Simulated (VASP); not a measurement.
# Mg (P6_3/mmc) in VASP: single point with B3LYP

Aim: the single point of Mg with B3LYP.

Everything below comes from runs of VASP 6.6.1. Logs are shortened: lines on timing, memory, paths and dates and some standing lists are left out, and cuts for length are marked.

## (1) The cell of the first run

It takes space group P6_3/mmc (No. 194, hexagonal). The conventional cell has a = 3.171 Å, b = 3.171 Å, c = 5.166 Å, α = 90.00°, β = 90.00°, γ = 120.00°. Mg (site symmetry -6m2) has 12 Mg at 3.17 Å within 4.2 Å.

## (2) Single point, B3LYP

POSCAR reads:

```
Mg
1.0
    3.1709824542      0.0000000000      0.0000000000
   -1.5854912271      2.7461513603      0.0000000000
    0.0000000000      0.0000000000      5.1663741335
Mg
2
Direct
    0.3333333333      0.6666666667      0.2500000000
    0.6666666667      0.3333333333      0.7500000000
```

INCAR.step1 reads:

```
  PREC = Accurate
  ENCUT = 520
  EDIFF = 1E-5
  ISMEAR = -1
  SIGMA = 0.05
  LREAL = F
  LASPH = T
  NELM = 100
  ALGO = Normal
  ISIF = 2
  LWAVE = T
  GGA = PE
  NBANDS = 9
  LUSENCCL = F
```

INCAR.step2 reads:

```
  PREC = Accurate
  ENCUT = 520
  EDIFF = 1E-6
  ISMEAR = -1
  SIGMA = 0.05
  LREAL = F
  LASPH = T
  NELM = 100
  ALGO = Normal
  ISIF = 2
  LWAVE = F
  LCHARG = T
  GGA = B3
  LHFCALC = T
  AEXX = 0.2
  AGGAX = 0.72
  AGGAC = 0.81
  ALDAC = 0.19
  PRECFOCK = Normal
  LELF = T
  LVHAR = T
  ISTART = 1
  NBANDS = 9
  LUSENCCL = F
```

KPOINTS reads:

```
Automatic mesh
0
Gamma
  8 8 5
```

Potentials or basis: VASP PAW PBE potentials, release 64 (Mg).

On the command line:

```
cat potpaw_PBE.64/Mg/POTCAR > POTCAR
cp INCAR.step1 INCAR
mpirun -np 1 vasp_std > vasp.out
cp INCAR.step2 INCAR
mpirun -np 1 vasp_std > vasp.out
```

OUTCAR:

```text
PREC = Accurate
   ENCUT = 520
   EDIFF = 1E-6
   ISMEAR = -1
   LREAL = F
   LASPH = T
   NELM = 100
   ISIF = 2
   GGA = B3
   LHFCALC = T
   AEXX = 0.2
   PRECFOCK = Normal
   ISTART = 1

 ion  position               nearest neighbor table
   1  0.333  0.667  0.250-   2 3.17   2 3.17   2 3.17   2 3.17   2 3.17   2 3.17
   2  0.667  0.333  0.750-   1 3.17   1 3.17   1 3.17   1 3.17   1 3.17   1 3.17

  LATTYP: Found a hexagonal cell.
 ALAT       =     3.1709824542
 C/A-ratio  =     1.6292660739

  Lattice vectors:

 A1 = (   3.1709824542,   0.0000000000,   0.0000000000)
 A2 = (  -1.5854912271,   2.7461513603,   0.0000000000)
 A3 = (   0.0000000000,   0.0000000000,   5.1663741335)

Analysis of symmetry for initial positions (statically):
=====================================================================
 Subroutine PRICEL returns:
 Original cell was already a primitive cell.

 Routine SETGRP: Setting up the symmetry group for a
 hexagonal supercell.

 Subroutine GETGRP returns: Found 24 space group operations
 (whereof 12 operations were pure point group operations)
 out of a pool of 24 trial point group operations.

The static configuration has the point symmetry D_3d.
 The point group associated with its full space group is D_6h.

Analysis of symmetry for dynamics (positions and initial velocities):
=====================================================================
 Subroutine PRICEL returns:
 Original cell was already a primitive cell.

 Routine SETGRP: Setting up the symmetry group for a
 hexagonal supercell.

 Subroutine GETGRP returns: Found 24 space group operations
 (whereof 12 operations were pure point group operations)
 out of a pool of 24 trial point group operations.

The dynamic configuration has the point symmetry D_3d.
 The point group associated with its full space group is D_6h.

 Subroutine INISYM returns: Found 24 space group operations
 (whereof 12 operations are pure point group operations),
 and found     1 'primitive' translations

----------------------------------------------------------------------------------------

                                     Primitive cell

  volume of cell :      44.9888

  direct lattice vectors                    reciprocal lattice vectors
     3.170982454  0.000000000  0.000000000     0.315359676  0.182072994 -0.000000000
    -1.585491227  2.746151360  0.000000000     0.000000000  0.364145988  0.000000000
     0.000000000  0.000000000  5.166374133     0.000000000 -0.000000000  0.193559346

  length of vectors
     3.170982454  3.170982454  5.166374133     0.364145988  0.364145988  0.193559346

  position of ions in fractional coordinates (direct lattice)
     0.333333333  0.666666667  0.250000000
     0.666666667  0.333333333  0.750000000

  ion indices of the primitive-cell ions
   primitive index   ion index
                 1           1
                 2           2

----------------------------------------------------------------------------------------

 KPOINTS: Automatic mesh

Automatic generation of k-mesh.
 Grid dimensions read from file:
 generate k-points for:    8    8    5

 Generating k-lattice:

  Cartesian coordinates                     Fractional coordinates (reciprocal lattice)
     0.039419960  0.022759124 -0.000000000     0.125000000  0.000000000  0.000000000
     0.000000000  0.045518248  0.000000000     0.000000000  0.125000000  0.000000000
     0.000000000 -0.000000000  0.038711869     0.000000000  0.000000000  0.200000000

  Length of vectors
     0.045518248  0.045518248  0.038711869

  Shift w.r.t. Gamma in fractional coordinates (k-lattice)
     0.000000000  0.000000000  0.000000000

 Subroutine IBZKPT returns following result:
 ===========================================

 Found     30 irreducible k-points:

 Following reciprocal coordinates:
            Coordinates               Weight
  0.000000  0.000000  0.000000      1.000000
  0.125000  0.000000  0.000000      6.000000
  0.250000  0.000000  0.000000      6.000000
  0.375000  0.000000  0.000000      6.000000
  0.500000  0.000000  0.000000      3.000000
  0.125000  0.125000  0.000000      6.000000
[... 16 lines left out ...]
  0.250000  0.000000  0.400000     12.000000
  0.375000  0.000000  0.400000     12.000000
 [... further k-points ...]
   k-points           NKPTS =     30   k-points in BZ     NKDIM =    320   number of bands    NBANDS=      9
   number of dos      NEDOS =    301   number of ions     NIONS =      2
   total plane-waves  NPLWV =  23040
   dimension x,y,z NGX =    24 NGY =   24 NGZ =   40
   dimension x,y,z NGXF=    48 NGYF=   48 NGZF=   80
   ions per type =               2
   NGX,Y,Z   is equivalent  to a cutoff of  12.58, 12.58, 12.87 a.u.
   NGXF,Y,Z  is equivalent  to a cutoff of  25.17, 25.17, 25.74 a.u.
 SYSTEM =  unknown system
   PREC   = accura    normal or accurate (medium, high low for compatibility)
   ISTART =      1    job   : 0-new  1-cont  2-samecut
   ICHARG =      0    charge: 1-file 2-atom 10-const
   ISPIN  =      1    spin polarized calculation?
   LNONCOLLINEAR =      F non collinear calculations
   LSORBIT =      F    spin-orbit coupling
   LASPH  =      T    aspherical Exc in radial PAW
   ENCUT  =  520.0 eV  38.22 Ry    6.18 a.u.   5.90  5.90  9.61*2*pi/ulx,y,z
   NELM   =    100;   NELMIN=  2; NELMDL=  0     # of ELM steps
   EDIFF  = 0.1E-05   stopping-criterion for ELM
   LREAL  =      F    real-space projection
   EDIFFG = 0.1E-04   stopping-criterion for IOM
   NSW    =      0    number of steps for IOM
   IBRION =     -1    ionic relax: 0-MD 1-quasi-New 2-CG
   NFREE  =      0    steps in history (QN), initial steepest desc. (CG)
   ISIF   =      2    stress and relaxation
   ISYM   =      3    0-nonsym 1-usesym 2-fastsym
   POTIM  = 0.5000    time-step for ionic-motion
   TEBEG  =    0.0;   TEEND  =   0.0 temperature during run
   PSTRESS=    0.0 pullay stress
   NELECT =       4.0000    total number of electrons
   NUPDOWN=      -1.0000    fix difference up-down
   EMIN   =  10.00;   EMAX   =-10.00  energy-range for DOS
   EFERMI =   0.00;   METHOD = LEGACY
   ISMEAR =    -1;   SIGMA  =   0.05  broadening in eV -4-tet -1-fermi 0-gaus
   EFERMI_NEDOS =   21; number of points for ismear=-14 and -15
   IALGO  =     38    algorithm
   IMIX   =      1    mixing-type and parameters
     AMIX     =   0.40;   BMIX     =  1.00
     AMIX_MAG =   1.60;   BMIX_MAG =  1.00
  volume/ion in A,a.u.               =      22.49       151.80
  Fermi-wavevector in a.u.,A,eV,Ry     =   0.730679  1.380784  7.264044  0.533892
  Thomas-Fermi vector in A             =   1.822709
   LORBIT       =      0    0 simple, 1 ext, 2 COOP (PROOUT), +10 PAW based schemes
   GGA     = B3    functional components
   LHFCALC =     T    Hartree Fock is set to
   PRECFOCK=normal    Normal, Fast or Accurate (Low or Medium for compatibility)
   ENCUT4O =  -1.0   cutoff for four orbital integrals eV
   NKREDX  =     1    reduce k-point grid by
   NKREDY  =     1    reduce k-point grid by
   NKREDZ  =     1    reduce k-point grid by
   AEXX    =    0.2000 exact exchange contribution
   HFSCREEN=    0.0000 screening length (either q_TF or 0.3 A-1)
   HFSCREENC=   0.0000 screening length for correlation (either q_TF or 0.3 A-1)
   ENCUTFOCK=  -1.0 apply spherical cutoff to Coloumb kernel
   IVDW    =     0    specifies the selected vdW correction
   LEPSILON=     F    determine dielectric tensor
   LRPA    =     F    only Hartree local field effects (RPA)
 non-spin polarized calculation
  energy-cutoff  :      520.00
  volume of cell :       44.99
 maximum number of plane-waves:      1224
 NGX is ok and might be reduce to    24
  NGX = 18; NGY = 18; NGZ = 30

 number of electron       4.0000000 magnetization

 Free energy of the ion-electron system (eV)
  ---------------------------------------------------
  ext. energy  EPLUGINS =         0.00000000
  ---------------------------------------------------
  free energy    TOTEN  =        -1.75168490 eV

  energy without entropy =       -1.74854706  energy(sigma->0) =       -1.75011598

 E-fermi :   2.9609     XC(G=0):  -6.8659

 val. band max:        2.8004749961   @ k =   0.5000   0.0000   0.4000
 cond. band min:       2.9710018854   @ k =   0.2500   0.2500   0.2000
 fundamental gap:      0.1705268894
 Fermi energy:         2.9608682369

 k-point     1 :       0.0000    0.0000    0.0000
  band No.  band energies     occupation
      1      -5.2744      2.00000
      2       0.8460      2.00000
      3       1.2706      2.00000
      4      15.0247      0.00000
      5      15.0247      0.00000
      6      15.1221      0.00000
      7      15.1221      0.00000
      8      15.8887      0.00000
      9      17.5347      0.00000

 k-point     2 :       0.1250    0.0000    0.0000
  band No.  band energies     occupation
      1      -4.9256      2.00000
      2       1.1775      2.00000
      3       1.6174      2.00000
      4      11.3250      0.00000
      5      13.2129      0.00000
      6      13.9790      0.00000
      7      16.2079      0.00000
      8      16.5255      0.00000
      9      17.2407      0.00000

 k-point     3 :       0.2500    0.0000    0.0000
  band No.  band energies     occupation
      1      -3.8818      2.00000
      2       2.2121      2.00000
      3       2.6555      1.99556
      4       7.5117      0.00000
      5      11.8740      0.00000
      6      11.9555      0.00000
      7      12.4993      0.00000
      8      14.1667      0.00000
      9      16.5095      0.00000

 k-point     4 :       0.3750    0.0000    0.0000
  band No.  band energies     occupation
      1      -2.1476      2.00000
      2       3.4564      0.00010
      3       4.1951      0.00000
      4       5.1520      0.00000
      5       9.2360      0.00000
      6       9.5530      0.00000
      7      11.0684      0.00000
      8      12.6464      0.00000
      9      15.6090      0.00000

 k-point     5 :       0.5000    0.0000    0.0000
  band No.  band energies     occupation
      1       0.2514      2.00000
      2       0.3188      2.00000
      3       6.2470      0.00000
      4       6.6880      0.00000
      5       6.8915      0.00000
      6       7.2756      0.00000
      7      10.7996      0.00000
      8      12.1979      0.00000
      9      15.3056      0.00000

 k-point     6 :       0.1250    0.1250    0.0000
  band No.  band energies     occupation
      1      -4.2294      2.00000
      2       1.8676      2.00000
      3       2.3203      1.99999
      4       9.4207      0.00000
      5       9.7436      0.00000
      6      14.1857      0.00000
      7      14.6415      0.00000
      8      14.9897      0.00000
      9      15.3114      0.00000
[... 169 lines left out ...]
 k-point    21 :       0.0000    0.0000    0.4000
  band No.  band energies     occupation
      1      -4.2655      2.00000
      2      -3.0088      2.00000
      3       7.1656      0.00000
      4      10.3852      0.00000
      5      15.6443      0.00000
      6      15.6443      0.00000
      7      15.6564      0.00000
      8      15.6564      0.00000
      9      17.1477      0.00000

 k-point    22 :       0.1250    0.0000    0.4000
  band No.  band energies     occupation
      1      -3.9173      2.00000
      2      -2.6610      2.00000
      3       7.4468      0.00000
      4      10.5851      0.00000
      5      12.2060      0.00000
      6      13.0684      0.00000
      7      13.9752      0.00000
      8      14.9202      0.00000
      9      15.6212      0.00000

 k-point    23 :       0.2500    0.0000    0.4000
  band No.  band energies     occupation
      1      -2.8748      2.00000
      2      -1.6180      2.00000
      3       7.8478      0.00000
      4       8.7172      0.00000
      5       9.3845      0.00000
      6      11.5215      0.00000
      7      12.6516      0.00000
      8      13.6233      0.00000
      9      14.1601      0.00000

 k-point    24 :       0.3750    0.0000    0.4000
  band No.  band energies     occupation
      1      -1.1423      2.00000
      2       0.1105      2.00000
      3       4.7981      0.00000
      4       5.9452      0.00000
      5       9.8446      0.00000
      6      11.8485      0.00000
      7      12.1407      0.00000
      8      12.8223      0.00000
      9      13.5395      0.00000

 [... further k-points ...]

------------------------ aborting loop because EDIFF is reached ----------------------------------------

  FORCE on cell =-STRESS in cart. coord.  units (eV):
  Direction    XX          YY          ZZ          XY          YZ          ZX
  --------------------------------------------------------------------------------------
  -------------------------------------------------------------------------------------
  Total        0.2363147      0.2363147      0.2688569     -0.0000000     -0.0000000      0.0000000
  in kB        8.4158336      8.4158336      9.5747546     -0.0000000     -0.0000000      0.0000000
  external PRESSURE =       8.8021406 kB  Pullay stress =       0.0000000 kB

 VOLUME and BASIS-vectors are now :
 -----------------------------------------------------------------------------
  energy-cutoff  :      520.00
  volume of cell :       44.99
      direct lattice vectors                 reciprocal lattice vectors
     3.170982454  0.000000000  0.000000000     0.315359676  0.182072994 -0.000000000
    -1.585491227  2.746151360  0.000000000     0.000000000  0.364145988  0.000000000
     0.000000000  0.000000000  5.166374133     0.000000000 -0.000000000  0.193559346

 POSITION                                       TOTAL-FORCE (eV/Angst)
 -----------------------------------------------------------------------------------
     -0.00000      1.83077      1.29159        -0.000000      0.000000      0.000000
      1.58549      0.91538      3.87478         0.000000     -0.000000     -0.000000
 -----------------------------------------------------------------------------------
    total drift:                               -0.000000     -0.000000     -0.000000

  FREE ENERGIE OF THE ION-ELECTRON SYSTEM (eV)
  ---------------------------------------------------
  free  energy   TOTEN  =        -1.7516849033 eV

  energy  without entropy=       -1.7485470641  energy(sigma->0) =       -1.75011598
```

Wall time 40 min (1 × NVIDIA H100 80GB with 1 thread of AMD EPYC 7R13 (Zen 3), shared host); peak memory 1.3 GiB.

Results:

```
Free energy            : -1.7517 eV
Pressure               : 0.9 GPa
Band gap on the k mesh : zero (bands 2 and 3 overlap by 3.00 eV)
```

Stress tensor (GPa, compression positive):
```
0.84 0.00 0.00
0.00 0.84 0.00
0.00 0.00 0.96
```

Levels at points of the mesh, in eV from the Fermi level:
```tsv
k point	band 1	band 2	band 3	band 4	band 5
(0.00, 0.00, 0.00)	-8.24	-2.11	-1.69	12.06	12.06
(0.50, 0.00, 0.00)	-2.71	-2.64	3.29	3.73	3.93
```

Caveat: the PAW data sets were made with another functional, which shifts forces and pressure a little.

The gap in the log of VASP goes by the Fermi energy; the results here count the filled bands.